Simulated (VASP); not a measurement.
# LaPb3 in VASP: further runs

Runs on LaPb3. Level: PBEsol. Tasks: electric field gradients.

All numbers are computed with VASP 6.6.1; they aren't measurements. Logs are shortened: lines on timing, memory, paths and dates and some standing lists are left out, and cuts for length are marked.

## 1. The cell of the first run

It takes space group P4/mmm (No. 123, tetragonal). The conventional cell has a = 4.906 Å, b = 4.906 Å, c = 5.004 Å, α = 90.00°, β = 90.00°, γ = 90.00°. La (site symmetry 4/mmm) has 12 Pb at 3.47 to 3.50 Å within 4.6 Å. Within 4.6 Å of Pb (site symmetry mmm) lie 8 Pb at 3.47 to 3.50 Å and 4 La at 3.50 Å. Within 4.6 Å of Pb (site symmetry 4/mmm) lie 4 La at 3.47 Å and 8 Pb at 3.50 Å.

## 2. Electric field gradients, PBEsol (zz strain of +2 %)

Input file INCAR:

```
SYSTEM = LaPb3
ALGO = Normal ; EDIFF = 1E-8
ENCUT = 520 ; GGA = PS
ISIF = 2 ; ISMEAR = -1
LASPH = .True. ; LCHARG = .False.
LEFG = .True. ; LREAL = .False.
LWAVE = .False. ; NBANDS = 34
NELM = 80 ; PREC = Accurate
SIGMA = 0.05
```

Input file KPOINTS:

```
k-points
0
Gamma
  7 7 7
  0 0 0
```

Input file POSCAR:

```
LaPb3
1.0
    4.9060000000      0.0000000000      0.0000000000
    0.0000000000      4.9060000000      0.0000000000
    0.0000000000      0.0000000000      5.0041200000
La Pb
1 3
Direct
    0.0000000000      0.0000000000      0.0000000000
    0.0000000000      0.5000000000      0.5000000000
    0.5000000000      0.0000000000      0.5000000000
    0.5000000000      0.5000000000      0.0000000000
```

Potentials or basis: VASP PAW PBE potentials, release 64 (La, Pb_d).

Started as:

```
$ cat potpaw_PBE.64/La/POTCAR potpaw_PBE.64/Pb_d/POTCAR > POTCAR
$ mpirun -np 1 vasp_std > vasp.out
```

OUTCAR:

```text
SYSTEM = LaPb3
   EDIFF = 1E-8
   ENCUT = 520
   GGA = PS
   ISIF = 2
   ISMEAR = -1
   LASPH = .True.
   LREAL = .False.
   NELM = 80
   PREC = Accurate

 ion  position               nearest neighbor table
   1  0.000  0.000  0.000-   4 3.47   4 3.47   4 3.47   4 3.47   3 3.50   2 3.50   3 3.50   2 3.50
                             3 3.50   2 3.50   3 3.50   2 3.50
   2  0.000  0.500  0.500-   3 3.47   3 3.47   3 3.47   3 3.47   4 3.50   1 3.50   1 3.50   1 3.50
                             4 3.50   4 3.50   4 3.50   1 3.50
   3  0.500  0.000  0.500-   2 3.47   2 3.47   2 3.47   2 3.47   4 3.50   1 3.50   4 3.50   4 3.50
                             1 3.50   4 3.50   1 3.50   1 3.50
   4  0.500  0.500  0.000-   1 3.47   1 3.47   1 3.47   1 3.47   3 3.50   2 3.50   3 3.50   3 3.50
                             3 3.50   2 3.50   2 3.50   2 3.50

  LATTYP: Found a simple tetragonal cell.
 ALAT       =     4.9060000000
 C/A-ratio  =     1.0200000000

  Lattice vectors:

 A1 = (   4.9060000000,   0.0000000000,   0.0000000000)
 A2 = (   0.0000000000,   4.9060000000,   0.0000000000)
 A3 = (   0.0000000000,   0.0000000000,   5.0041200000)

Analysis of symmetry for initial positions (statically):
=====================================================================
 Subroutine PRICEL returns:
 Original cell was already a primitive cell.

 Routine SETGRP: Setting up the symmetry group for a
 simple tetragonal supercell.

 Subroutine GETGRP returns: Found 16 space group operations
 (whereof 16 operations were pure point group operations)
 out of a pool of 16 trial point group operations.

The static configuration has the point symmetry D_4h.

Analysis of symmetry for dynamics (positions and initial velocities):
=====================================================================
 Subroutine PRICEL returns:
 Original cell was already a primitive cell.

 Routine SETGRP: Setting up the symmetry group for a
 simple tetragonal supercell.

 Subroutine GETGRP returns: Found 16 space group operations
 (whereof 16 operations were pure point group operations)
 out of a pool of 16 trial point group operations.

The dynamic configuration has the point symmetry D_4h.
[... 145 lines left out ...]
  ---------------------------------------------------
  free energy    TOTEN  =       -19.28142967 eV

  energy without entropy =      -19.26878027  energy(sigma->0) =      -19.27510497

 E-fermi :   7.9422     XC(G=0): -10.4308

 val. band max:        7.9144041382   @ k =   0.2857   0.1429   0.2857
 cond. band min:       7.9841866784   @ k =   0.4286   0.0000   0.0000
 fundamental gap:      0.0697825402
 Fermi energy:         7.9421810093

 k-point     1 :       0.0000    0.0000    0.0000
  band No.  band energies     occupation
      1     -25.1034      2.00000
      2      -9.0185      2.00000
      3      -9.0057      2.00000
      4      -9.0057      2.00000
      5      -8.9962      2.00000
      6      -8.8560      2.00000
[... 877 lines left out ...]
     33       9.7538      0.00000
     34       9.7553      0.00000

 [... further k-points ...]

------------------------ aborting loop because EDIFF is reached ----------------------------------------

  FORCE on cell =-STRESS in cart. coord.  units (eV):
  Direction    XX          YY          ZZ          XY          YZ          ZX
  --------------------------------------------------------------------------------------
  -------------------------------------------------------------------------------------
  Total       -1.1753576     -1.1753576     -1.8689156      0.0000000      0.0000000      0.0000000
  in kB      -15.6349965    -15.6349965    -24.8609359      0.0000000      0.0000000      0.0000000
  external PRESSURE =     -18.7103097 kB  Pullay stress =       0.0000000 kB

 VOLUME and BASIS-vectors are now :
 -----------------------------------------------------------------------------
  energy-cutoff  :      520.00
  volume of cell :      120.44
      direct lattice vectors                 reciprocal lattice vectors
     4.906000000  0.000000000  0.000000000     0.203832042  0.000000000  0.000000000
     0.000000000  4.906000000  0.000000000     0.000000000  0.203832042  0.000000000
     0.000000000  0.000000000  5.004120000     0.000000000  0.000000000  0.199835336

 POSITION                                       TOTAL-FORCE (eV/Angst)
 -----------------------------------------------------------------------------------
      0.00000      0.00000      0.00000         0.000000      0.000000      0.000000
      0.00000      2.45300      2.50206         0.000000      0.000000      0.000000
      2.45300      0.00000      2.50206         0.000000      0.000000      0.000000
      2.45300      2.45300      0.00000         0.000000      0.000000      0.000000
 -----------------------------------------------------------------------------------
    total drift:                                0.000000      0.000000      0.000000

  FREE ENERGIE OF THE ION-ELECTRON SYSTEM (eV)
  ---------------------------------------------------
  free  energy   TOTEN  =       -19.2814296662 eV

  energy  without entropy=      -19.2687802735  energy(sigma->0) =      -19.27510497

 Electric field gradients (V/A^2)
---------------------------------------------------------------------
 ion       V_xx      V_yy      V_zz      V_xy      V_xz      V_yz
---------------------------------------------------------------------
   1      -4.095    -4.095     8.190    -0.000     0.000    -0.000
   2     327.054  -165.695  -161.359    -0.000     0.000     0.000
   3    -165.695   327.054  -161.359    -0.000    -0.000    -0.000
   4    -183.212  -183.212   366.423     0.000    -0.000     0.000
---------------------------------------------------------------------

 Electric field gradients after diagonalization (V/A^2)
 (convention: |V_zz| > |V_xx| > |V_yy|)
----------------------------------------------------------------------
 ion       V_xx      V_yy      V_zz     asymmetry (V_yy - V_xx)/ V_zz
----------------------------------------------------------------------
   1      -4.095    -4.095     8.190       0.000
   2    -165.695  -161.359   327.054       0.013
   3    -165.695  -161.359   327.054       0.013
   4    -183.212  -183.212   366.423       0.000
----------------------------------------------------------------------

           NMR quadrupolar parameters

 Cq : quadrupolar parameter    Cq=e*Q*V_zz/h
 eta: asymmetry parameters     (V_yy - V_xx)/ V_zz
 Q  : nuclear electric quadrupole moment in mb (millibarn)
----------------------------------------------------------------------
 ion       Cq(MHz)       eta       Q (mb)
----------------------------------------------------------------------
   1       0.020       0.000       1.000
   2       0.791       0.013       1.000
   3       0.791       0.013       1.000
   4       0.886       0.000       1.000
----------------------------------------------------------------------
```

OSZICAR:

```text
N       E                     dE             d eps       ncg     rms          rms(c)
DAV:   1     0.631932126588E+03    0.63193E+03   -0.23056E+04  2760   0.216E+03
DAV:   2     0.851976256199E+02   -0.54673E+03   -0.52807E+03  2722   0.442E+02
DAV:   3    -0.120961758146E+02   -0.97294E+02   -0.95156E+02  3300   0.230E+02
[... 10 lines left out ...]
DAV:  14    -0.192814286908E+02   -0.19284E-05   -0.72712E-05  4948   0.487E-02    0.394E-03
DAV:  15    -0.192814292347E+02   -0.54385E-06   -0.18481E-05  4400   0.219E-02    0.463E-03
DAV:  16    -0.192814296084E+02   -0.37368E-06   -0.17364E-06  4264   0.736E-03    0.129E-03
DAV:  17    -0.192814296610E+02   -0.52638E-07   -0.29600E-07  4232   0.306E-03    0.649E-04
DAV:  18    -0.192814296571E+02    0.39336E-08   -0.16092E-07  3400   0.175E-03    0.949E-05
DAV:  19    -0.192814296662E+02   -0.91477E-08   -0.20061E-08  3704   0.842E-04
   1 F= -.19281430E+02 E0= -.19275105E+02  d E =-.126494E-01
```

stdout:

```text
POSCAR found type information on POSCAR LaPb
 POSCAR found :  2 types and       4 ions
 scaLAPACK will be used
 -----------------------------------------------------------------------------
|                                                                             |
|                                                                             |
|     You enforced a specific xc type in the INCAR file but a different       |
|     I HOPE YOU KNOW WHAT YOU ARE DOING!                                     |
|                                                                             |
 -----------------------------------------------------------------------------

 LDA part: xc-table for (Slater+PW92), standard interpolation
 POSCAR, INCAR and KPOINTS ok, starting setup
 FFT: planning ... GRIDC
 FFT: planning ... GRID_SOFT
 FFT: planning ... GRID
 WAVECAR not read
 entering main loop
ion   1

ion   2

ion   3

ion   4
```

Run time: 94 s. Hardware: 1 thread of Intel Xeon 6975P-C (Granite Rapids), shared host; peak memory 0.32 GiB.

What came out:

```yaml
Free_energy: -19.2814 eV
Pressure: -1.9 GPa
Band_gap_on_the_k_mesh: zero (an odd number of electrons rules out a gap without spin polarisation)
Largest_electric_field_gradient_by_atom: La +8.2; Pb +327.1, +366.4 (each value once) V/Å²
```

Electric field gradients, principal values (V/Å²):
```
atom     least    middle  greatest (by size)
1 La    -4.095    -4.095               8.190
2 Pb  -161.359  -165.695             327.054
3 Pb  -161.359  -165.695             327.054
4 Pb  -183.212  -183.212             366.423
```

Caveat: the cell differs from its parent crystal (zz strain of +2 %); without QUAD_EFG the Cq values of the log hold for a quadrupole moment of 1 mb, not for the nuclei; the PAW data sets were made with another functional, which shifts forces and pressure a little; spin-orbit coupling is left out, which moves the levels of the heavy elements.

[end of part 1 of 2]
